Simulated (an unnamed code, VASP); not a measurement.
## Cross-check of AlAs between VASP and the unnamed code

Wanted: the spread between two codes on one cell, functional and k mesh. The cell is taken from a series of runs on this material, whose earlier steps may have relaxed, scaled, displaced or heated it; both programs get it as it stands.

Program: the unnamed code. Level of theory: plane waves, with VASP 6.6.1 beside it; PBE. Results are calculated unless marked as measured.

**1. Starting point**

Symmetry: F-43m, No. 216, cubic system. The conventional cell has a = 5.766 Å, b = 5.766 Å, c = 5.766 Å, α = 90.00°, β = 90.00°, γ = 90.00°. Nearest to Al lie 4 As at 2.50 Å. As has 4 Al at 2.50 Å nearest. Farther neighbours are not listed.

**2. VASP: zone-centre phonons, PBE**

Second derivatives magnify differences that forces hide, and they need a tight electronic threshold.

Lines of VASP's logs that name or quote its potential files are left out.

Contents of INCAR:

```
SYSTEM = AlAs
PREC = Accurate
ENCUT = 500
EDIFF = 1E-08
NELM = 120
ISMEAR = 0
SIGMA = 0.01
LREAL = .FALSE.
ALGO = Normal
GGA = PE
NBANDS = 10
LORBIT = 11
LWAVE = .FALSE.
LCHARG = .FALSE.
ISIF = 2
IBRION = 8
LEPSILON = .TRUE.
LASPH = .TRUE.
GGA_COMPAT = .FALSE.
EFERMI = MIDGAP
KPAR = 2
```

Contents of POSCAR:

```
AlAs
1.0
    0.0000000000      2.8829868490      2.8829868490
    2.8829868490      0.0000000000      2.8829868490
    2.8829868490      2.8829868490      0.0000000000
Al As
1 1
Direct
    0.0000000000      0.0000000000      0.0000000000
    0.7500000000      0.7500000000      0.7500000000
```

Contents of KPOINTS:

```
Automatic mesh
0
Gamma
12 12 12
0 0 0
```

Potentials, in the order of the species: Al and As (PBE family, release 64).

Started as:

```
> mpirun -np 2 vasp_std
```

Numbers of over 12 decimals in the logs are rounded to 6 here.

Log:

```text
[banner, memory and clock lines left out]
running    2 mpi-ranks, on    1 nodes
 distrk:  each k-point on    1 cores,    2 groups
 distr:  one band on    1 cores,    1 groups

 POSCAR found type information on POSCAR AlAs
 POSCAR found :  2 types and       2 ions
 LDA part: xc-table for (Slater+PW92), standard interpolation
 POSCAR, INCAR and KPOINTS ok, starting setup
 FFT: planning ... GRIDC
 FFT: planning ... GRID_SOFT
 FFT: planning ... GRID
 WAVECAR not read
 entering main loop
       N       E                     dE             d eps       ncg     rms          rms(c)
DAV:   1     0.137914705244E+02    0.13791E+02   -0.30102E+03  1448   0.583E+02
DAV:   2    -0.864874303478E+01   -0.22440E+02   -0.21402E+02  1874   0.867E+01
DAV:   3    -0.958950548238E+01   -0.94076E+00   -0.93906E+00  1804   0.188E+01
DAV:   4    -0.959690463731E+01   -0.73992E-02   -0.73985E-02  1722   0.194E+00
DAV:   5    -0.959703405045E+01   -0.12941E-03   -0.12941E-03  1732   0.243E-01    0.306E+00
DAV:   6    -0.941437084449E+01    0.18266E+00   -0.36496E-01  1550   0.230E+00    0.177E+00
DAV:   7    -0.938590457770E+01    0.28466E-01   -0.16086E-01  1670   0.167E+00    0.665E-01
DAV:   8    -0.938651479253E+01   -0.61021E-03   -0.11275E-02  1544   0.525E-01    0.112E-01
DAV:   9    -0.938663263285E+01   -0.11784E-03   -0.42652E-04  1722   0.125E-01    0.653E-02
DAV:  10    -0.938678505157E+01   -0.15242E-03   -0.23004E-04  1606   0.862E-02    0.990E-03
DAV:  11    -0.938678667754E+01   -0.16260E-05   -0.26509E-05  1790   0.213E-02    0.652E-03
DAV:  12    -0.938678672405E+01   -0.46514E-07   -0.16998E-06  1594   0.749E-03    0.279E-03
DAV:  13    -0.938678689005E+01   -0.16600E-06   -0.61680E-07  1604   0.366E-03    0.136E-03
DAV:  14    -0.938678687595E+01    0.14104E-07   -0.26752E-08  1660   0.891E-04    0.545E-04
DAV:  15    -0.938678688232E+01   -0.63733E-08   -0.40926E-09   826   0.305E-04
   1 F= -.93867869E+01 E0= -.93867869E+01  d E =0.000000E+00
 Linear response reoptimize wavefunctions to high precision
DAV:   1    -0.938678688614E+01   -0.38211E-08   -0.62373E-10  1156   0.145E-04
DAV:   2    -0.938678688613E+01    0.15689E-10   -0.55284E-11   802   0.494E-05
 Linear response G [H, r] |phi>, progress :
  Direction:   1
       N       E                     dE             d eps       ncg     rms
RMM:   1    -0.449770711780E+02   -0.44977E+02    0.30508E+01  3693   0.448E+01
RMM:   2    -0.357341323979E+02    0.92429E+01   -0.36636E+00  2366   0.116E+01
RMM:   3    -0.357454879008E+02   -0.11356E-01   -0.73480E-02  2412   0.165E+00
RMM:   4    -0.357457100299E+02   -0.22213E-03   -0.21641E-03  2559   0.285E-01
RMM:   5    -0.357456836375E+02    0.26392E-04   -0.88357E-05  2538   0.595E-02
RMM:   6    -0.357456834781E+02    0.15933E-06   -0.39617E-06  2626   0.138E-02
RMM:   7    -0.357456837675E+02   -0.28937E-06   -0.60419E-06  2623   0.345E-03
RMM:   8    -0.357456834902E+02    0.27731E-06   -0.20500E-05  2773   0.962E-04
RMM:   9    -0.357456834262E+02    0.64029E-07   -0.45249E-07  2613   0.340E-04
RMM:  10    -0.357456836314E+02   -0.20527E-06   -0.24223E-06  2050   0.177E-04
RMM:  11    -0.357456834791E+02    0.15230E-06    0.90827E-07  1555   0.143E-04
RMM:  12    -0.357456835099E+02   -0.30746E-07    0.38215E-06  1322   0.139E-04
RMM:  13    -0.357456835420E+02   -0.32094E-07    0.12851E-06  1098   0.138E-04
RMM:  14    -0.357456835304E+02    0.11557E-07    0.80496E-06   955   0.138E-04
 Linear response G [H, r] |phi>, progress :
  Direction:   2
       N       E                     dE             d eps       ncg     rms
RMM:   1    -0.469389185654E+02   -0.46939E+02   -0.17173E+01  3663   0.436E+01
RMM:   2    -0.378113320072E+02    0.91276E+01   -0.30778E+00  2357   0.110E+01
RMM:   3    -0.378304603078E+02   -0.19128E-01   -0.59943E-02  2426   0.155E+00
RMM:   4    -0.378306537587E+02   -0.19345E-03   -0.19516E-03  2571   0.270E-01
RMM:   5    -0.378306278157E+02    0.25943E-04   -0.80270E-05  2554   0.566E-02
RMM:   6    -0.378306276032E+02    0.21247E-06   -0.48037E-06  2646   0.129E-02
RMM:   7    -0.378306275166E+02    0.86653E-07   -0.53070E-06  2642   0.322E-03
RMM:   8    -0.378306275812E+02   -0.64671E-07   -0.30163E-05  2775   0.918E-04
RMM:   9    -0.378306278096E+02   -0.22835E-06   -0.66697E-06  2595   0.354E-04
RMM:  10    -0.378306280226E+02   -0.21305E-06    0.24138E-05  1974   0.209E-04
RMM:  11    -0.378306280499E+02   -0.27288E-07    0.15018E-05  1525   0.180E-04
RMM:  12    -0.378306280510E+02   -0.10468E-08    0.96953E-06  1324   0.178E-04
RMM:  13    -0.378306280142E+02    0.36785E-07    0.10011E-05  1084   0.178E-04
RMM:  14    -0.378306280055E+02    0.86651E-08    0.98651E-06   973   0.177E-04
 Linear response G [H, r] |phi>, progress :
  Direction:   3
       N       E                     dE             d eps       ncg     rms
RMM:   1    -0.251159706280E+02   -0.25116E+02    0.19338E+02  3497   0.421E+01
RMM:   2    -0.230251433201E+02    0.20908E+01   -0.29127E+00  2355   0.999E+00
[...]
RMM:   8    -0.230341064475E+02   -0.13895E-07   -0.20839E-07  2666   0.972E-04
RMM:   9    -0.230341064482E+02   -0.75003E-09   -0.10394E-06  2431   0.341E-04
RMM:  10    -0.230341064314E+02    0.16873E-07   -0.24058E-06  1973   0.179E-04
RMM:  11    -0.230341063838E+02    0.47525E-07   -0.22111E-06  1530   0.139E-04
[...]
RMM:   4    -0.125438949970E+01   -0.63168E-01   -0.40115E-02  9170   0.978E-01    0.172E-01
RMM:   5    -0.128005952158E+01   -0.25670E-01   -0.15721E-03  9212   0.246E-01    0.269E-02
RMM:   6    -0.128091976587E+01   -0.86024E-03   -0.61229E-05  9577   0.397E-02    0.164E-02
RMM:   7    -0.128229229945E+01   -0.13725E-02   -0.29320E-05  9164   0.313E-02    0.197E-03
RMM:   8    -0.128232765218E+01   -0.35353E-04   -0.13968E-06  9902   0.409E-03    0.635E-04
RMM:   9    -0.128232541506E+01    0.22371E-05   -0.25280E-07  9474   0.198E-03    0.129E-04
RMM:  10    -0.128232838338E+01   -0.29683E-05   -0.63805E-08 10015   0.383E-04    0.741E-05
RMM:  11    -0.128232573305E+01    0.26503E-05    0.33256E-08  8816   0.124E-04    0.114E-05
RMM:  12    -0.128232607420E+01   -0.34115E-06    0.23740E-08  5678   0.357E-05    0.680E-06
 change of polarisation eV/A/(eV/A) component  1 :     2.312     0.628     0.363
 dielectric tensor                  component  1 :     9.729     2.370     1.371
 Linear response to external field, progress :
  Direction:   2
       N       E                     dE             d eps       ncg     rms          rms(c)
RMM:   1    -0.119452154604E+01   -0.11945E+01   -0.51647E+00 12832   0.329E+00
RMM:   2    -0.123001308579E+01   -0.35492E-01   -0.13481E-02  9123   0.595E-01    0.152E+00
RMM:   3    -0.119122336577E+01    0.38790E-01   -0.35082E-02  9156   0.855E-01    0.865E-01
RMM:   4    -0.125438902876E+01   -0.63166E-01   -0.40094E-02  9168   0.978E-01    0.172E-01
RMM:   5    -0.128005869285E+01   -0.25670E-01   -0.15718E-03  9208   0.246E-01    0.269E-02
RMM:   6    -0.128091969844E+01   -0.86101E-03   -0.61175E-05  9576   0.397E-02    0.164E-02
RMM:   7    -0.128229210045E+01   -0.13724E-02   -0.29266E-05  9158   0.313E-02    0.197E-03
RMM:   8    -0.128232746020E+01   -0.35360E-04   -0.13775E-06  9918   0.409E-03    0.635E-04
RMM:   9    -0.128232521594E+01    0.22443E-05   -0.20111E-07  9489   0.197E-03    0.130E-04
RMM:  10    -0.128232820819E+01   -0.29922E-05   -0.16610E-07  9990   0.384E-04    0.739E-05
RMM:  11    -0.128232569628E+01    0.25119E-05   -0.68555E-08  8821   0.120E-04    0.140E-05
RMM:  12    -0.128232600321E+01   -0.30694E-06   -0.10266E-08  5653   0.365E-05    0.662E-06
 change of polarisation eV/A/(eV/A) component  2 :     0.528     2.312     0.373
 dielectric tensor                  component  2 :     1.994     9.729     1.410
 Linear response to external field, progress :
  Direction:   3
       N       E                     dE             d eps       ncg     rms          rms(c)
RMM:   1    -0.119492856831E+01   -0.11949E+01   -0.51687E+00 12828   0.329E+00
RMM:   2    -0.123000961777E+01   -0.35081E-01   -0.13529E-02  9125   0.595E-01    0.152E+00
RMM:   3    -0.119122298562E+01    0.38787E-01   -0.35097E-02  9155   0.855E-01    0.865E-01
RMM:   4    -0.125438834672E+01   -0.63165E-01   -0.40105E-02  9167   0.978E-01    0.172E-01
RMM:   5    -0.128005938940E+01   -0.25671E-01   -0.15719E-03  9209   0.246E-01    0.269E-02
RMM:   6    -0.128091954465E+01   -0.86016E-03   -0.61184E-05  9579   0.397E-02    0.164E-02
RMM:   7    -0.128229216708E+01   -0.13726E-02   -0.29269E-05  9161   0.313E-02    0.197E-03
RMM:   8    -0.128232752491E+01   -0.35358E-04   -0.13740E-06  9924   0.409E-03    0.635E-04
RMM:   9    -0.128232525295E+01    0.22720E-05   -0.15728E-07  9472   0.197E-03    0.130E-04
RMM:  10    -0.128232823987E+01   -0.29869E-05    0.50645E-08  9983   0.384E-04    0.739E-05
RMM:  11    -0.128232573228E+01    0.25076E-05    0.10622E-07  8830   0.120E-04    0.141E-05
RMM:  12    -0.128232603735E+01   -0.30507E-06    0.22702E-08  5640   0.365E-05    0.660E-06
 change of polarisation eV/A/(eV/A) component  3 :     0.443     0.547     2.312
 dielectric tensor                  component  3 :     1.674     2.067     9.729
 Linear response DOF=           2
 Linear response progress:
  Degree of freedom:   1/  2
       N       E                     dE             d eps       ncg     rms          rms(c)
RMM:   1    -0.700762810726E-02   -0.70076E-02    0.15797E-03 13551   0.537E-01
RMM:   2    -0.591510532857E-02    0.10925E-02   -0.60220E-04  8677   0.139E-01    0.445E-02
RMM:   3    -0.583211180077E-02    0.82994E-04   -0.23303E-05  9195   0.312E-02    0.283E-02
RMM:   4    -0.576121175434E-02    0.70900E-04   -0.44268E-05  8785   0.308E-02    0.198E-03
RMM:   5    -0.574945931285E-02    0.11752E-04   -0.23637E-06  9448   0.372E-03    0.104E-03
RMM:   6    -0.574375581235E-02    0.57035E-05   -0.60150E-07  9239   0.169E-03    0.355E-04
RMM:   7    -0.574316521022E-02    0.59060E-06   -0.14978E-07  9446   0.522E-04    0.112E-04
RMM:   8    -0.574311440899E-02    0.50801E-07   -0.15526E-08  9469   0.175E-04    0.237E-05
RMM:   9    -0.574309303694E-02    0.21372E-07    0.30367E-08  9773   0.438E-05    0.748E-06
RMM:  10    -0.574308535923E-02    0.76777E-08    0.16194E-08  9825   0.144E-05    0.981E-07
 first order change of Fermi-energy   0.90367E+00
 force on displaced ion       1 direction 1 :  -8.384  -0.000  -0.000
 Born effective charge ion    1 direction 1 :   2.159   0.000   0.000
 Linear response progress:
  Degree of freedom:   2/  2
       N       E                     dE             d eps       ncg     rms          rms(c)
RMM:   1    -0.446342087478E-01   -0.44634E-01    0.88100E-02 12786   0.116E+00
RMM:   2    -0.447909131781E-01   -0.15670E-03   -0.96211E-04  8912   0.193E-01    0.822E-02
RMM:   3    -0.449700226776E-01   -0.17911E-03   -0.84389E-05  9223   0.400E-02    0.479E-02
RMM:   4    -0.453995610139E-01   -0.42954E-03   -0.70024E-05  9057   0.374E-02    0.590E-03
RMM:   5    -0.453936603326E-01    0.59007E-05   -0.52979E-06  9487   0.731E-03    0.215E-03
RMM:   6    -0.453859077980E-01    0.77525E-05   -0.52108E-08  9788   0.108E-03    0.123E-03
RMM:   7    -0.453822396447E-01    0.36682E-05   -0.41104E-08  9339   0.916E-04    0.738E-05
RMM:   8    -0.453824350151E-01   -0.19537E-06   -0.24319E-08  9796   0.177E-04    0.631E-05
RMM:   9    -0.453826377789E-01   -0.20276E-06   -0.84529E-09  9593   0.780E-05    0.930E-06
RMM:  10    -0.453826640499E-01   -0.26271E-07    0.53101E-09 10285   0.161E-05    0.510E-06
RMM:  11    -0.453826735329E-01   -0.94829E-08    0.31607E-09  9857   0.939E-06    0.775E-07
 first order change of Fermi-energy  -0.90343E+00
 force on displaced ion       2 direction 1 :  -8.378  -0.000  -0.000
 Born effective charge ion    2 direction 1 :  -2.166   0.000   0.000
 Born effective charges drift removed
 Linear response finished
```

OUTCAR, selected parts (step 2):

```text
ion  position               nearest neighbor table
   1  0.000  0.000  0.000-   2 2.50   2 2.50   2 2.50   2 2.50
   2  0.750  0.750  0.750-   1 2.50   1 2.50   1 2.50   1 2.50

  LATTYP: Found a face centered cubic cell.
 ALAT       =     5.7659736980

 Subroutine GETGRP returns: Found 24 space group operations
 (whereof 24 operations were pure point group operations)

The static configuration has the point symmetry T_d .

 Found     72 irreducible k-points:

   k-points           NKPTS =     72   k-points in BZ     NKDIM =     72   number of bands    NBANDS=     10

   dimension x,y,z NGX =    30 NGY =   30 NGZ =   30
   dimension x,y,z NGXF=    60 NGYF=   60 NGZF=   60

   ENCUT  =  500.0 eV  36.75 Ry    6.06 a.u.   7.43  7.43  7.43*2*pi/ulx,y,z

   NELECT =       8.0000    total number of electrons

 k-points in reciprocal lattice and weights: Automatic mesh
   0.00000000  0.00000000  0.00000000       0.001
   0.08333333  0.00000000  0.00000000       0.005
   0.16666667  0.00000000  0.00000000       0.005
   0.25000000  0.00000000  0.00000000       0.005
   0.33333333  0.00000000  0.00000000       0.005
   0.41666667  0.00000000  0.00000000       0.005
   0.50000000  0.00000000  0.00000000       0.002
   0.08333333  0.08333333  0.00000000       0.003
   0.16666667  0.08333333  0.00000000       0.014
[...]
-0.33333333  0.50000000  0.16666667       0.007
  -0.25000000  0.50000000  0.25000000       0.003

 average (electrostatic) potential at core
       1 -76.7257       2 -50.0532

  Total       -0.3347048     -0.3347048     -0.3347048      0.0000000     -0.0000000     -0.0000000
  in kB      -11.1896003    -11.1896003    -11.1896003      0.0000000     -0.0000000     -0.0000000
  external PRESSURE =     -11.1896003 kB  Pullay stress =       0.0000000 kB

  energy-cutoff  :      500.00
  volume of cell :       47.92
      direct lattice vectors                 reciprocal lattice vectors
     0.000000000  2.882986849  2.882986849    -0.173431246  0.173431246  0.173431246
     2.882986849  0.000000000  2.882986849     0.173431246 -0.173431246  0.173431246
     2.882986849  2.882986849  0.000000000     0.173431246  0.173431246 -0.173431246

 POSITION                                       TOTAL-FORCE (eV/Angst)
 -----------------------------------------------------------------------------------
      0.00000      0.00000      0.00000         0.000000      0.000000      0.000000
      4.32448      4.32448      4.32448        -0.000000     -0.000000     -0.000000
 -----------------------------------------------------------------------------------
    total drift:                               -0.000000     -0.000000     -0.000000

 MACROSCOPIC STATIC DIELECTRIC TENSOR (including local field effects in DFT)
 ------------------------------------------------------
           9.728771     0.000000    -0.000000
           0.000000     9.728771    -0.000000
           0.000000    -0.000000     9.728771
 ------------------------------------------------------

 PIEZOELECTRIC TENSOR (including local field effects)  for field in x, y, z        (C/m^2)
          XX          YY          ZZ          XY          YZ          ZX
  --------------------------------------------------------------------------------
  x    -0.00000    -0.00000    -0.00000     0.00000     0.67744     0.00000
  y    -0.00000     0.00000    -0.00000     0.00000     0.00000     0.67744
  z    -0.00000    -0.00000    -0.00000     0.67744     0.00000     0.00000

 BORN EFFECTIVE CHARGES (including local field effects) (in |e|, cummulative output)
 ---------------------------------------------------------------------------------
 ion    1
    1     2.16435     0.00000    -0.00000
    2    -0.00000     2.16435     0.00000
    3     0.00000    -0.00000     2.16435
 ion    2
    1    -2.16435    -0.00000     0.00000
    2     0.00000    -2.16435     0.00000
    3    -0.00000     0.00000    -2.16435

 Eigenvectors and eigenvalues of the dynamical matrix
 ----------------------------------------------------

   1 f  =   10.162314 THz    63.851699 2PiTHz  338.978294 cm-1    42.027933 meV
             X         Y         Z           dx          dy          dz
      0.000000  0.000000  0.000000    -0.857533    0.000000    0.000000
      4.324480  4.324480  4.324480     0.514429    0.000000    0.000000

   2 f  =   10.162314 THz    63.851699 2PiTHz  338.978294 cm-1    42.027933 meV
             X         Y         Z           dx          dy          dz
      0.000000  0.000000  0.000000     0.000000    0.857533    0.000000
      4.324480  4.324480  4.324480     0.000000   -0.514429    0.000000

   3 f  =   10.162314 THz    63.851699 2PiTHz  338.978294 cm-1    42.027933 meV
             X         Y         Z           dx          dy          dz
      0.000000  0.000000  0.000000     0.000000    0.000000    0.857533
      4.324480  4.324480  4.324480     0.000000    0.000000   -0.514429

   4 f/i=    0.001542 THz     0.009692 2PiTHz    0.051452 cm-1     0.006379 meV
             X         Y         Z           dx          dy          dz
      0.000000  0.000000  0.000000    -0.514429    0.000000    0.000000
      4.324480  4.324480  4.324480    -0.857533    0.000000    0.000000

   5 f/i=    0.001542 THz     0.009692 2PiTHz    0.051452 cm-1     0.006379 meV
             X         Y         Z           dx          dy          dz
      0.000000  0.000000  0.000000     0.000000    0.000000   -0.514429
      4.324480  4.324480  4.324480     0.000000    0.000000   -0.857533

   6 f/i=    0.001542 THz     0.009692 2PiTHz    0.051452 cm-1     0.006379 meV
             X         Y         Z           dx          dy          dz
      0.000000  0.000000  0.000000     0.000000   -0.514429    0.000000
      4.324480  4.324480  4.324480     0.000000   -0.857533    0.000000

 MACROSCOPIC STATIC DIELECTRIC TENSOR IONIC CONTRIBUTION
 ------------------------------------------------------
           2.110414    -0.000000     0.000000
          -0.000000     2.110414    -0.000000
           0.000000    -0.000000     2.110414
 ------------------------------------------------------

 ELASTIC MODULI CONTR FROM IONIC RELAXATION (kBar)
 Direction    XX          YY          ZZ          XY          YZ          ZX
 --------------------------------------------------------------------------------
 XX          -0.0000     -0.0000     -0.0000     -0.0000     -0.0000     -0.0000
 YY          -0.0000     -0.0000     -0.0000     -0.0000     -0.0000     -0.0000
 ZZ          -0.0000     -0.0000     -0.0000     -0.0000     -0.0000     -0.0000
 XY          -0.0000     -0.0000     -0.0000   -157.0408      0.0000      0.0000
 YZ          -0.0000     -0.0000     -0.0000      0.0000   -157.0408      0.0000
 ZX          -0.0000     -0.0000     -0.0000      0.0000      0.0000   -157.0408
 --------------------------------------------------------------------------------

 PIEZOELECTRIC TENSOR IONIC CONTR  for field in x, y, z        (C/m^2)
          XX          YY          ZZ          XY          YZ          ZX
  --------------------------------------------------------------------------------
  x    -0.00000    -0.00000    -0.00000     0.00000    -0.54170    -0.00000
  y    -0.00000    -0.00000    -0.00000     0.00000     0.00000    -0.54170
  z    -0.00000    -0.00000    -0.00000    -0.54170    -0.00000     0.00000
```

(Continued in part 2 of 2.)

[Lines on the potential files, build, host, timing and source positions are cut from VASP's logs without a mark.]

[Logs are printed without paths, hosts, clocks, repeated set-up lines and the standing remarks that a program may print on its own settings, such as how far it seeks lower states.]

[Hosts, paths, dates, database ids (printed as entryN), source tags and the programs' standing remarks are cut or masked in the printed files.]

[VASP runs that did not converge can be left out without a line of their own.]
